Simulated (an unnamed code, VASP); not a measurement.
## Ga35N36 in two plane-wave programs

One calculation is typed for both programs; each brings its own data sets and cutoff. How far apart do they land? The structure shown is the end of the VASP relaxation below.

Calculated with the unnamed code; plane waves, with VASP 6.6.1 beside it; single point at PBEsol.

### 1. Set-up

The cell holds 71 atoms: 35 Ga and 36 N. Cell: a = 9.652 Å, b = 9.652 Å, c = 10.473 Å, α = 90.0°, β = 90.0°, γ = 120.0°. It derives from GaN. Nearest the centre at fractional (0.167, 0.167, 0.375): N36 at 1.23 Å, Ga18 at 1.55 Å, N54 at 2.25 Å, N48 at 2.55 Å, N38 at 2.55 Å, Ga24 at 2.73 Å, Ga22 at 2.73 Å, Ga12 at 2.74 Å. The cell carries charge −3.

As a file:

```xyz
71
Lattice="9.6519 0.0000 0.0000 -4.8260 8.3588 0.0000 0.0000 0.0000 10.4726" Properties=species:S:1:pos:R:3 pbc="T T T"
Ga    1.6087    0.9255    7.7931
Ga    0.0153    3.6601    2.5923
Ga   -0.0048    3.7081    7.8506
Ga   -1.6491    6.5418    2.5895
Ga   -1.6146    6.4950    7.8516
Ga    4.7759    0.9504    2.5906
Ga    4.8233    0.9327    7.8506
Ga    3.2094    3.6615    2.5909
Ga    3.2204    3.7100    7.8518
Ga    1.6122    6.5035    2.6099
Ga    1.6073    6.5005    7.8503
Ga    8.1044    0.9483    2.5915
Ga    8.0445    0.9304    7.8486
Ga    6.4380    3.7157    2.5800
Ga    6.4357    3.7116    7.8577
Ga    4.8752    6.5403    2.5897
Ga    4.8297    6.4955    7.8508
Ga    0.0350    1.8392    5.1902
Ga    0.0222    1.8462    0.0434
Ga   -1.6069    4.6456    5.2089
Ga   -1.5983    4.6457    0.0280
Ga   -3.2156    7.4699    5.1912
Ga   -3.2154    7.4508    0.0403
Ga    3.1823    1.8367    5.1873
Ga    3.1991    1.8432    0.0449
Ga    1.6092    4.6347    5.2192
Ga    1.6116    4.6376    0.0040
Ga   -0.0076    7.4337    5.2179
Ga   -0.0018    7.4322    0.0030
Ga    6.4350    1.8517    5.2110
Ga    6.4381    1.8447    0.0268
Ga    4.8242    4.6445    5.2115
Ga    4.8196    4.6444    0.0274
Ga    3.2291    7.4324    5.2164
Ga    3.2273    7.4315    0.0029
N     1.6075    0.9282    4.7308
N     1.6099    0.9274    9.7668
N    -0.0011    3.7220    4.5866
N     0.0038    3.7248    9.8094
N    -1.6042    6.4977    4.5841
N    -1.5966    6.4959    9.8100
N     4.8321    0.9264    4.5856
N     4.8351    0.9210    9.8093
N     3.2195    3.7200    4.5858
N     3.2162    3.7217    9.8096
N     1.6102    6.5009    4.5903
N     1.6121    6.5008    9.8197
N     8.0401    0.9255    4.5861
N     8.0395    0.9205    9.8077
N     6.4347    3.7116    4.5746
N     6.4375    3.7114    9.8304
N     4.8260    6.4948    4.5850
N     4.8190    6.4945    9.8082
N    -0.0778    1.9080    1.9223
N    -0.0233    1.8680    7.2035
N    -1.5883    4.6548    1.9893
N    -1.6123    4.6379    7.1932
N    -3.2135    7.3364    1.9186
N    -3.2184    7.3987    7.2037
N     3.3064    1.9086    1.9226
N     3.2397    1.8702    7.2018
N     1.6112    4.6554    1.9714
N     1.6074    4.6453    7.1977
N     0.0113    7.4276    1.9700
N     0.0003    7.4260    7.1969
N     6.4413    1.8392    1.9890
N     6.4349    1.8590    7.1942
N     4.8130    4.6542    1.9885
N     4.8296    4.6375    7.1946
N     3.2150    7.4266    1.9700
N     3.2139    7.4245    7.1946
```

### 2. VASP: relaxation, PBEsol

This run makes the geometry at which the two programs are then compared.

Lines of VASP's logs that name or quote its potential files are left out.

Contents of INCAR:

```
SYSTEM = Ga35N36
PREC = Normal
ENCUT = 400
EDIFF = 1E-05
NELM = 120
ISMEAR = 0
SIGMA = 0.05
LREAL = Auto
ALGO = Fast
GGA = PS
NELECT = 288
NBANDS = 198
LORBIT = 11
LWAVE = .FALSE.
LCHARG = .FALSE.
NCORE = 6
IBRION = 2
NSW = 60
ISIF = 2
EDIFFG = -0.05
POTIM = 0.4
MAXMIX = 40
ISYM = 0
```

Contents of POSCAR:

```
Ga35N36
1.0
    9.6519319482      0.0000000000      0.0000000000
   -4.8259659741      8.3588182626      0.0000000000
    0.0000000000      0.0000000000     10.4725957030
Ga N
35 36
Direct
    0.2239212513      0.1130769826      0.7502181317
    0.2206050335      0.4466106737      0.2504395428
    0.2218048041      0.4458348756      0.7502833215
    0.2228657039      0.7778457832      0.2506311638
    0.2205013021      0.7773879860      0.7486663552
    0.5568439604      0.1112061535      0.2490285625
    0.5536276546      0.1104957317      0.7496026302
    0.5565326143      0.4475407285      0.2515096687
    0.5476777860      0.4399246351      0.7492533104
    0.5549363147      0.7782889577      0.2500021104
    0.5586136237      0.7751170649      0.7488659510
    0.8938954426      0.1126584662      0.2508533635
    0.8858521435      0.1071677901      0.7499068959
    0.8876464476      0.4415077804      0.2482822912
    0.8876093600      0.4421839535      0.7493994100
    0.8891293149      0.7778629244      0.2486201921
    0.8911853484      0.7799100576      0.7501998195
    0.1102909425      0.2239728340      0.4986294575
    0.1116506173      0.2196577750      1.0013334810
    0.1095756072      0.5525676957      0.4989876124
    0.1115495693      0.5562082587      0.9977113506
    0.1090552680      0.8893664314      0.4986957074
    0.1125077526      0.8907061781      0.9964383153
    0.4464366639      0.2251524138      0.4990188799
    0.4436642764      0.2240221030      1.0000710992
    0.4458878294      0.5547295639      0.4967571839
    0.4436831258      0.5544888303      1.0010677524
    0.4428946233      0.8849867841      0.4973046225
    0.4470889959      0.8905153509      0.9983643784
    0.7783086626      0.2232883383      0.5004816141
    0.7799003047      0.2228359109      0.9994059826
    0.7785044413      0.5580816132      0.4952885203
    0.7775299462      0.5556345144      0.9968650259
    0.7776882545      0.8873305801      0.5012341314
    0.7783180711      0.8904899603      1.0019147627
    0.2219680384      0.1090157883      0.4350209550
    0.2257223081      0.1108448242      0.9365979350
    0.2222921475      0.4439864578      0.4395402948
    0.2223089748      0.4444773428      0.9365482534
    0.2219583680      0.7753040628      0.4391845991
    0.2235559648      0.7741296879      0.9332030474
    0.5598819604      0.1172074222      0.4360014069
    0.5536685668      0.1125203269      0.9363073544
    0.5540905407      0.4436115098      0.4389289083
    0.5550481616      0.4451093299      0.9375757856
    0.5534226709      0.7770125350      0.4360978971
    0.5542245278      0.7750887225      0.9358257684
    0.8918442680      0.1109838581      0.4378099801
    0.8894453672      0.1101041338      0.9374764747
    0.8901077156      0.4451201759      0.4356989568
    0.8899093164      0.4430317209      0.9358960765
    0.8865557673      0.7768433267      0.4410206498
    0.8866445381      0.7781607886      0.9338302173
    0.1121840527      0.2243745992      0.1874609524
    0.1100839759      0.2227761547      0.6892500315
    0.1148460439      0.5602750597      0.1883123761
    0.1097328498      0.5552541274      0.6877744655
    0.1113005049      0.8888170419      0.1882451501
    0.1086414220      0.8908739278      0.6868153132
    0.4427764822      0.2237481584      0.1904286777
    0.4456588614      0.2226078253      0.6861326151
    0.4514477778      0.5576617352      0.1857371556
    0.4429329948      0.5557636693      0.6849437774
    0.4442446612      0.8877904763      0.1902547849
    0.4431945253      0.8824016431      0.6879925607
    0.7757536904      0.2248772339      0.1882339588
    0.7776398891      0.2196737167      0.6914047570
    0.7806897907      0.5530078963      0.1886249016
    0.7763544140      0.5554991602      0.6854958739
    0.7804872653      0.8865699498      0.1873474744
    0.7780422090      0.8873394817      0.6874558933
```

Contents of KPOINTS:

```
Automatic mesh
0
Gamma
2 2 1
0 0 0
```

Potentials, in the order of the species: Ga and N (PBE family, release 64).

Started as:

```console
$ mpirun -np 6 vasp_std
```

Numbers of over 12 decimals in the logs are rounded to 6 here.

The program printed:

```text
[banner, memory and clock lines left out]
running    6 mpi-ranks, on    1 nodes
[...]
|                                                                             |
|           W    W    AA    RRRRR   N    N  II  N    N   GGGG   !!!           |
|           W    W   A  A   R    R  NN   N  II  NN   N  G    G  !!!           |
|           W    W  A    A  R    R  N N  N  II  N N  N  G       !!!           |
|           W WW W  AAAAAA  RRRRR   N  N N  II  N  N N  G  GGG   !            |
|           WW  WW  A    A  R   R   N   NN  II  N   NN  G    G                |
|           W    W  A    A  R    R  N    N  II  N    N   GGGG   !!!           |
|                                                                             |
|     For optimal performance we recommend to set                             |
|       NCORE = 2 up to number-of-cores-per-socket                            |
|     NCORE specifies how many cores store one orbital (NPAR=cpu/NCORE).      |
|     This setting can greatly improve the performance of VASP for DFT.       |
[...]
RMM:   9    -0.447965384598E+03   -0.35131E-01   -0.12681E+00  1728   0.156E+00    0.195E+00
[...]
RMM:  14    -0.447938942362E+03    0.36958E-03   -0.20086E-03  1589   0.716E-02    0.427E-02
RMM:  15    -0.447938988448E+03   -0.46087E-04   -0.75618E-04  1924   0.393E-02    0.202E-02
RMM:  16    -0.447938986284E+03    0.21640E-05   -0.77924E-05  1414   0.141E-02
   1 F= -.44793899E+03 E0= -.44793292E+03  d E =-.447939E+03
[... from here on, the cycles between the ionic steps are left out ...]
   5 F= -.44982794E+03 E0= -.44982794E+03  d E =-.138418E+00
   6 F= -.44986854E+03 E0= -.44986854E+03  d E =-.405918E-01
   7 F= -.44987435E+03 E0= -.44987435E+03  d E =-.464039E-01
   8 F= -.44989127E+03 E0= -.44989127E+03  d E =-.169229E-01
   9 F= -.44989196E+03 E0= -.44989196E+03  d E =-.176108E-01
  10 F= -.44990253E+03 E0= -.44990253E+03  d E =-.105695E-01
  11 F= -.44990326E+03 E0= -.44990326E+03  d E =-.113051E-01
  12 F= -.44990864E+03 E0= -.44990864E+03  d E =-.537381E-02
  13 F= -.44990870E+03 E0= -.44990870E+03  d E =-.543608E-02
  14 F= -.44991111E+03 E0= -.44991111E+03  d E =-.241184E-02
  15 F= -.44991111E+03 E0= -.44991111E+03  d E =-.240998E-02
[...]
reached required accuracy - stopping structural energy minimisation
```

Parts of OUTCAR (step 2):

```text
 POSITION                                       TOTAL-FORCE (eV/Angst)
 -----------------------------------------------------------------------------------
      1.60867      0.92554      7.79312         0.007417     -0.009462     -0.018467
      0.01533      3.66011      2.59228         0.003307      0.003873     -0.006386
     -0.00484      3.70808      7.85064         0.019280      0.011218      0.023582
     -1.64911      6.54182      2.58954         0.001806      0.009473     -0.005220
     -1.61462      6.49500      7.85164        -0.003685      0.020202      0.010304
      4.77592      0.95045      2.59064         0.026371     -0.028130     -0.003406
      4.82332      0.93271      7.85056        -0.005376     -0.000981     -0.004848
      3.20937      3.66153      2.59089        -0.009977      0.003939      0.001503
      3.22042      3.70999      7.85179         0.005870     -0.019468     -0.022426
      1.61219      6.50355      2.60995         0.005409      0.010853     -0.014650
      1.60728      6.50054      7.85027         0.011599     -0.007856     -0.001204
      8.10439      0.94835      2.59151         0.024944     -0.002492     -0.007445
      8.04446      0.93042      7.84864         0.007851     -0.006449      0.035475
      6.43795      3.71568      2.57997         0.012570     -0.002699      0.010272
[...]
-----------------------------------------------------------------------------------
    total drift:                                0.142279      0.033083     -0.082742

  FREE ENERGIE OF THE ION-ELECTRON SYSTEM (eV)
  ---------------------------------------------------
  free  energy   TOTEN  =      -449.9111099557 eV

  energy  without entropy=     -449.9111099557  energy(sigma->0) =     -449.91110996

 reached required accuracy - stopping structural energy minimisation
```

The cell is charged against a uniform background. The gap is read on the k-mesh alone, so it is an upper bound where the band edges lie off the mesh. The PAW data sets were made with PBE, which is usual practice but a small mismatch for other functionals. The data set Ga keeps the semicore shell frozen, which is cheaper and a little less accurate.

(Part 1 of 2 ends here.)

[Lines on the potential files, build, host, timing and source positions are cut from VASP's logs without a mark.]

[Logs are printed without paths, hosts, clocks, repeated set-up lines and the standing remarks that a program may print on its own settings, such as how far it seeks lower states.]

[Hosts, paths, dates, database ids (printed as entryN), source tags and the programs' standing remarks are cut or masked in the printed files.]
